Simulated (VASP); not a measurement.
# BaNbNO2 (P4/mmm) in VASP: single point with PBEsol+D4

Aim: the single point of BaNbNO2 with PBEsol+D4.

Everything below comes from runs of VASP 6.6.1. Logs are shortened: lines on timing, memory, paths and dates and some standing lists are left out, and cuts for length are marked.

### 1 The cell of the first run

The structure is tetragonal, space group P4/mmm (No. 123). The conventional cell has a = 4.169 Å, b = 4.169 Å, c = 4.151 Å, α = 90.00°, β = 90.00°, γ = 90.00°. Within 3.9 Å of Ba (site symmetry 4/mmm) lie 8 O at 2.94 Å and 4 N at 2.95 Å and 8 Nb at 3.61 Å. Nb (site symmetry 4/mmm) has 2 N at 2.08 Å and 4 O at 2.08 Å within 2.7 Å. N (site symmetry 4/mmm) has 2 Nb at 2.08 Å within 2.7 Å. Within 2.8 Å of O (site symmetry mmm) lie 2 Nb at 2.08 Å.

### 2 Single point, PBEsol+D4

INCAR reads:

```
  PREC = Accurate
  ENCUT = 600
  EDIFF = 1E-6
  ISMEAR = 0
  SIGMA = 0.01
  LREAL = False
  LASPH = True
  NELM = 120
  ALGO = Normal
  ISIF = 2
  LWAVE = False
  LCHARG = False
  GGA = PS
  IVDW = 13
  NBANDS = 28
  GGA_COMPAT = False
```

KPOINTS reads:

```
Automatic mesh
0
Gamma
  4 4 4
```

POSCAR reads:

```
BaNbNO2
1.0
    4.1690040000      0.0000000000      0.0000000000
    0.0000000000      4.1690040000      0.0000000000
    0.0000000000      0.0000000000      4.1512080000
Ba Nb N O
1 1 1 2
Direct
    0.0000000000      0.0000000000      0.0000000000
    0.5000000000      0.5000000000      0.5000000000
    0.5000000000      0.5000000000      0.0000000000
    0.0000000000      0.5000000000      0.5000000000
    0.5000000000      0.0000000000      0.5000000000
```

Potentials or basis: VASP PAW PBE potentials, release 64 (Ba_sv, Nb_sv, N, O).

Launch:

```sh
cat potpaw_PBE.64/Ba_sv/POTCAR potpaw_PBE.64/Nb_sv/POTCAR potpaw_PBE.64/N/POTCAR potpaw_PBE.64/O/POTCAR > POTCAR
mpirun -np 1 vasp_std > vasp.out
```

OUTCAR:

```text
PREC = Accurate
   ENCUT = 600
   EDIFF = 1E-6
   ISMEAR = 0
   LREAL = False
   LASPH = True
   NELM = 120
   ISIF = 2
   GGA = PS
   IVDW = 13

 ion  position               nearest neighbor table
   1  0.000  0.000  0.000-   4 2.94   5 2.94   4 2.94   5 2.94   4 2.94   4 2.94   5 2.94   5 2.94
                             3 2.95   3 2.95   3 2.95   3 2.95   2 3.61   2 3.61   2 3.61   2 3.61
   2  0.500  0.500  0.500-   3 2.08   3 2.08   5 2.08   4 2.08   5 2.08   4 2.08   1 3.61   1 3.61
                             1 3.61   1 3.61   1 3.61   1 3.61   1 3.61   1 3.61
   3  0.500  0.500  0.000-   2 2.08   2 2.08   1 2.95   1 2.95   1 2.95   1 2.95
   4  0.000  0.500  0.500-   2 2.08   2 2.08   1 2.94   1 2.94   1 2.94   1 2.94
   5  0.500  0.000  0.500-   2 2.08   2 2.08   1 2.94   1 2.94   1 2.94   1 2.94

  LATTYP: Found a simple tetragonal cell.
 ALAT       =     4.1690040000
 C/A-ratio  =     0.9957313545

  Lattice vectors:

 A1 = (   4.1690040000,   0.0000000000,   0.0000000000)
 A2 = (   0.0000000000,   4.1690040000,   0.0000000000)
 A3 = (   0.0000000000,   0.0000000000,   4.1512080000)

Analysis of symmetry for initial positions (statically):
=====================================================================
 Subroutine PRICEL returns:
 Original cell was already a primitive cell.

 Routine SETGRP: Setting up the symmetry group for a
 simple tetragonal supercell.

 Subroutine GETGRP returns: Found 16 space group operations
 (whereof 16 operations were pure point group operations)
 out of a pool of 16 trial point group operations.

The static configuration has the point symmetry D_4h.

Analysis of symmetry for dynamics (positions and initial velocities):
=====================================================================
 Subroutine PRICEL returns:
 Original cell was already a primitive cell.

 Routine SETGRP: Setting up the symmetry group for a
 simple tetragonal supercell.

 Subroutine GETGRP returns: Found 16 space group operations
 (whereof 16 operations were pure point group operations)
 out of a pool of 16 trial point group operations.

The dynamic configuration has the point symmetry D_4h.

 Subroutine INISYM returns: Found 16 space group operations
 (whereof 16 operations are pure point group operations),
 and found     1 'primitive' translations

----------------------------------------------------------------------------------------

                                     Primitive cell

  volume of cell :      72.1505

  direct lattice vectors                    reciprocal lattice vectors
     4.169004000  0.000000000  0.000000000     0.239865445  0.000000000  0.000000000
     0.000000000  4.169004000  0.000000000     0.000000000  0.239865445  0.000000000
     0.000000000  0.000000000  4.151208000     0.000000000  0.000000000  0.240893735

  length of vectors
     4.169004000  4.169004000  4.151208000     0.239865445  0.239865445  0.240893735

  position of ions in fractional coordinates (direct lattice)
     0.000000000  0.000000000  0.000000000
     0.500000000  0.500000000  0.500000000
     0.500000000  0.500000000  0.000000000
     0.000000000  0.500000000  0.500000000
     0.500000000  0.000000000  0.500000000

  ion indices of the primitive-cell ions
   primitive index   ion index
                 1           1
                 2           2
                 3           3
                 4           4
                 5           5

----------------------------------------------------------------------------------------

 KPOINTS: Automatic mesh

Automatic generation of k-mesh.
 Grid dimensions read from file:
 generate k-points for:    4    4    4

 Generating k-lattice:

  Cartesian coordinates                     Fractional coordinates (reciprocal lattice)
     0.059966361  0.000000000  0.000000000     0.250000000  0.000000000  0.000000000
     0.000000000  0.059966361  0.000000000     0.000000000  0.250000000  0.000000000
     0.000000000  0.000000000  0.060223434     0.000000000  0.000000000  0.250000000

  Length of vectors
     0.059966361  0.059966361  0.060223434

  Shift w.r.t. Gamma in fractional coordinates (k-lattice)
     0.000000000  0.000000000  0.000000000

 Subroutine IBZKPT returns following result:
 ===========================================

 Found     18 irreducible k-points:

 Following reciprocal coordinates:
            Coordinates               Weight
  0.000000  0.000000  0.000000      1.000000
  0.250000  0.000000  0.000000      4.000000
  0.500000  0.000000  0.000000      2.000000
  0.250000  0.250000  0.000000      4.000000
  0.500000  0.250000  0.000000      4.000000
  0.500000  0.500000  0.000000      1.000000
[... 10 lines left out ...]
  0.500000  0.250000  0.500000      4.000000
  0.500000  0.500000  0.500000      1.000000
   k-points           NKPTS =     18   k-points in BZ     NKDIM =     18   number of bands    NBANDS=     28
   number of dos      NEDOS =    301   number of ions     NIONS =      5
   total plane-waves  NPLWV =  46656
   dimension x,y,z NGX =    36 NGY =   36 NGZ =   36
   dimension x,y,z NGXF=    72 NGYF=   72 NGZF=   72
   ions per type =               1   1   1   2
   NGX,Y,Z   is equivalent  to a cutoff of  14.36, 14.36, 14.42 a.u.
   NGXF,Y,Z  is equivalent  to a cutoff of  28.71, 28.71, 28.83 a.u.
 SYSTEM =  unknown system
   PREC   = accura    normal or accurate (medium, high low for compatibility)
   ISTART =      0    job   : 0-new  1-cont  2-samecut
   ICHARG =      2    charge: 1-file 2-atom 10-const
   ISPIN  =      1    spin polarized calculation?
   LNONCOLLINEAR =      F non collinear calculations
   LSORBIT =      F    spin-orbit coupling
   LASPH  =      T    aspherical Exc in radial PAW
   ENCUT  =  600.0 eV  44.10 Ry    6.64 a.u.   8.33  8.33  8.29*2*pi/ulx,y,z
   NELM   =    120;   NELMIN=  2; NELMDL= -5     # of ELM steps
   EDIFF  = 0.1E-05   stopping-criterion for ELM
   LREAL  =      F    real-space projection
   EDIFFG = 0.1E-04   stopping-criterion for IOM
   NSW    =      0    number of steps for IOM
   IBRION =     -1    ionic relax: 0-MD 1-quasi-New 2-CG
   NFREE  =      0    steps in history (QN), initial steepest desc. (CG)
   ISIF   =      2    stress and relaxation
   ISYM   =      2    0-nonsym 1-usesym 2-fastsym
   POTIM  = 0.5000    time-step for ionic-motion
   TEBEG  =    0.0;   TEEND  =   0.0 temperature during run
   PSTRESS=    0.0 pullay stress
   NELECT =      40.0000    total number of electrons
   NUPDOWN=      -1.0000    fix difference up-down
   EMIN   =  10.00;   EMAX   =-10.00  energy-range for DOS
   EFERMI =   0.00;   METHOD = LEGACY
   ISMEAR =     0;   SIGMA  =   0.01  broadening in eV -4-tet -1-fermi 0-gaus
   EFERMI_NEDOS =   21; number of points for ismear=-14 and -15
   IALGO  =     38    algorithm
   IMIX   =      4    mixing-type and parameters
     AMIX     =   0.40;   BMIX     =  1.00
     AMIX_MAG =   1.60;   BMIX_MAG =  1.00
  volume/ion in A,a.u.               =      14.43        97.38
  Fermi-wavevector in a.u.,A,eV,Ry     =   1.344875  2.541444 24.608690  1.808688
  Thomas-Fermi vector in A             =   2.472833
   LORBIT       =      0    0 simple, 1 ext, 2 COOP (PROOUT), +10 PAW based schemes
   GGA     = PS    functional components
   LHFCALC =     F    Hartree Fock is set to
   AEXX    =    0.0000 exact exchange contribution
   IVDW    =    13    specifies the selected vdW correction
   LEPSILON=     F    determine dielectric tensor
   LRPA    =     F    only Hartree local field effects (RPA)
 non-spin polarized calculation
 Gauss-broadening in eV      SIGMA  =   0.01
  energy-cutoff  :      600.00
  volume of cell :       72.15
 maximum number of plane-waves:      2440
 NGX is ok and might be reduce to    36
   NGX = 17   NGY = 17   NGZ = 17

 number of electron      40.0000000 magnetization

 Free energy of the ion-electron system (eV)
  ---------------------------------------------------
  ext. energy  EPLUGINS =         0.00000000
  ---------------------------------------------------
  free energy    TOTEN  =       -43.37822948 eV

  energy without entropy =      -43.37822948  energy(sigma->0) =      -43.37822948

 E-fermi :   5.2036     XC(G=0): -11.2365

 val. band max:        5.1613277199   @ k =   0.0000   0.0000   0.0000
 cond. band min:       5.2504010497   @ k =   0.0000   0.0000   0.0000
 fundamental gap:      0.0890733297
 Fermi energy:         5.2035910603

 k-point     1 :       0.0000    0.0000    0.0000
  band No.  band energies     occupation
      1     -50.5592      2.00000
      2     -26.7272      2.00000
      3     -26.7272      2.00000
      4     -26.4279      2.00000
      5     -21.0488      2.00000
      6     -12.9856      2.00000
[... 20 lines left out ...]
     27       9.0507      0.00000
     28      11.0427      0.00000

 k-point     2 :       0.2500    0.0000    0.0000
  band No.  band energies     occupation
      1     -50.5586      2.00000
      2     -26.7744      2.00000
      3     -26.7256      2.00000
      4     -26.4263      2.00000
      5     -21.0145      2.00000
      6     -12.9455      2.00000
[... 20 lines left out ...]
     27      10.6311      0.00000
     28      11.7350      0.00000

 k-point     3 :       0.5000    0.0000    0.0000
  band No.  band energies     occupation
      1     -50.5579      2.00000
      2     -26.8208      2.00000
      3     -26.7241      2.00000
      4     -26.4247      2.00000
      5     -20.9799      2.00000
      6     -12.9969      2.00000
[... 20 lines left out ...]
     27      11.3499      0.00000
     28      11.6642      0.00000

 k-point     4 :       0.2500    0.2500    0.0000
  band No.  band energies     occupation
      1     -50.5579      2.00000
      2     -26.7729      2.00000
      3     -26.7714      2.00000
      4     -26.4247      2.00000
      5     -20.9874      2.00000
      6     -12.6308      2.00000
[... 392 lines left out ...]
     27      11.7261      0.00000
     28      11.7898      0.00000

 k-point    17 :       0.5000    0.2500    0.5000
  band No.  band energies     occupation
      1     -50.5563      2.00000
      2     -26.8132      2.00000
      3     -26.7666      2.00000
      4     -26.4723      2.00000
      5     -20.9162      2.00000
      6     -12.5139      2.00000
[... 20 lines left out ...]
     27      12.1182      0.00000
     28      12.5712      0.00000

 k-point    18 :       0.5000    0.5000    0.5000
  band No.  band energies     occupation
      1     -50.5556      2.00000
      2     -26.8113      2.00000
      3     -26.8113      2.00000
      4     -26.4704      2.00000
      5     -20.8957      2.00000
      6     -12.1000      2.00000
[... 20 lines left out ...]
     27      13.3096      0.00000
     28      13.4172      0.00000

------------------------ aborting loop because EDIFF is reached ----------------------------------------

  DFT-D4 for vdW energy calculation

  Edisp (eV):   -0.65879

  FORCE on cell =-STRESS in cart. coord.  units (eV):
  Direction    XX          YY          ZZ          XY          YZ          ZX
  --------------------------------------------------------------------------------------
  -------------------------------------------------------------------------------------
  Total      -4.56020    -4.56020    -4.59255     0.00000     0.00000     0.00000
  in kB    -101.26404  -101.26404  -101.98234     0.00000     0.00000     0.00000
  external pressure =     -101.50 kB  Pullay stress =        0.00 kB

 VOLUME and BASIS-vectors are now :
 -----------------------------------------------------------------------------
  energy-cutoff  :      600.00
  volume of cell :       72.15
      direct lattice vectors                 reciprocal lattice vectors
     4.169004000  0.000000000  0.000000000     0.239865445  0.000000000  0.000000000
     0.000000000  4.169004000  0.000000000     0.000000000  0.239865445  0.000000000
     0.000000000  0.000000000  4.151208000     0.000000000  0.000000000  0.240893735

 POSITION                                       TOTAL-FORCE (eV/Angst)
 -----------------------------------------------------------------------------------
      0.00000      0.00000      0.00000         0.000000      0.000000      0.000000
      2.08450      2.08450      2.07560         0.000000      0.000000      0.000000
      2.08450      2.08450      0.00000         0.000000      0.000000      0.000000
      0.00000      2.08450      2.07560         0.000000      0.000000      0.000000
      2.08450      0.00000      2.07560         0.000000      0.000000      0.000000
 -----------------------------------------------------------------------------------
    total drift:                                0.000000      0.000000      0.000000

  FREE ENERGIE OF THE ION-ELECTRON SYSTEM (eV)
  ---------------------------------------------------
  free  energy   TOTEN  =       -44.0370234314 eV

  energy  without entropy=      -44.0370234314  energy(sigma->0) =      -44.03702343
```

It took 45 s on 1 thread of Intel Xeon (Emerald Rapids), shared host; peak memory 0.24 GiB.

Results:

```yaml
Free_energy: -44.0370 eV
Pressure: -10.2 GPa
Band_gap_on_the_k_mesh: 0.09 eV
Dispersion_energy_per_atom: -0.132 eV
```

Levels at points of the mesh, in eV from the valence-band top:
```csv
k point,band 16,band 17,band 18,band 19,band 20,band 21,band 22,band 23,band 24,band 25
"(0.00, 0.00, 0.00)",-2.43,-2.43,-0.22,-0.22,0.00,0.09,0.18,0.18,3.29,3.39
"(0.50, 0.00, 0.00)",-3.52,-3.47,-1.65,-1.00,-0.12,0.41,2.34,2.52,3.91,5.18
"(0.50, 0.50, 0.00)",-4.28,-1.89,-0.44,-0.39,-0.39,2.54,2.54,3.14,5.73,6.09
"(0.00, 0.00, 0.50)",-3.28,-2.52,-2.52,-2.24,-2.24,0.22,3.43,3.81,3.81,5.25
"(0.50, 0.00, 0.50)",-3.15,-3.06,-2.70,-2.54,-0.42,2.37,3.69,3.70,4.22,6.17
"(0.50, 0.50, 0.50)",-3.92,-3.92,-1.82,-0.23,-0.23,3.41,4.31,4.31,4.63,4.63
```

Caveat: the cell stands under tension; semilocal functionals underestimate gaps, and a narrow one can read as zero; the PAW data sets were made with another functional, which shifts forces and pressure a little; spin-orbit coupling is left out, which moves the levels of the heavy elements.
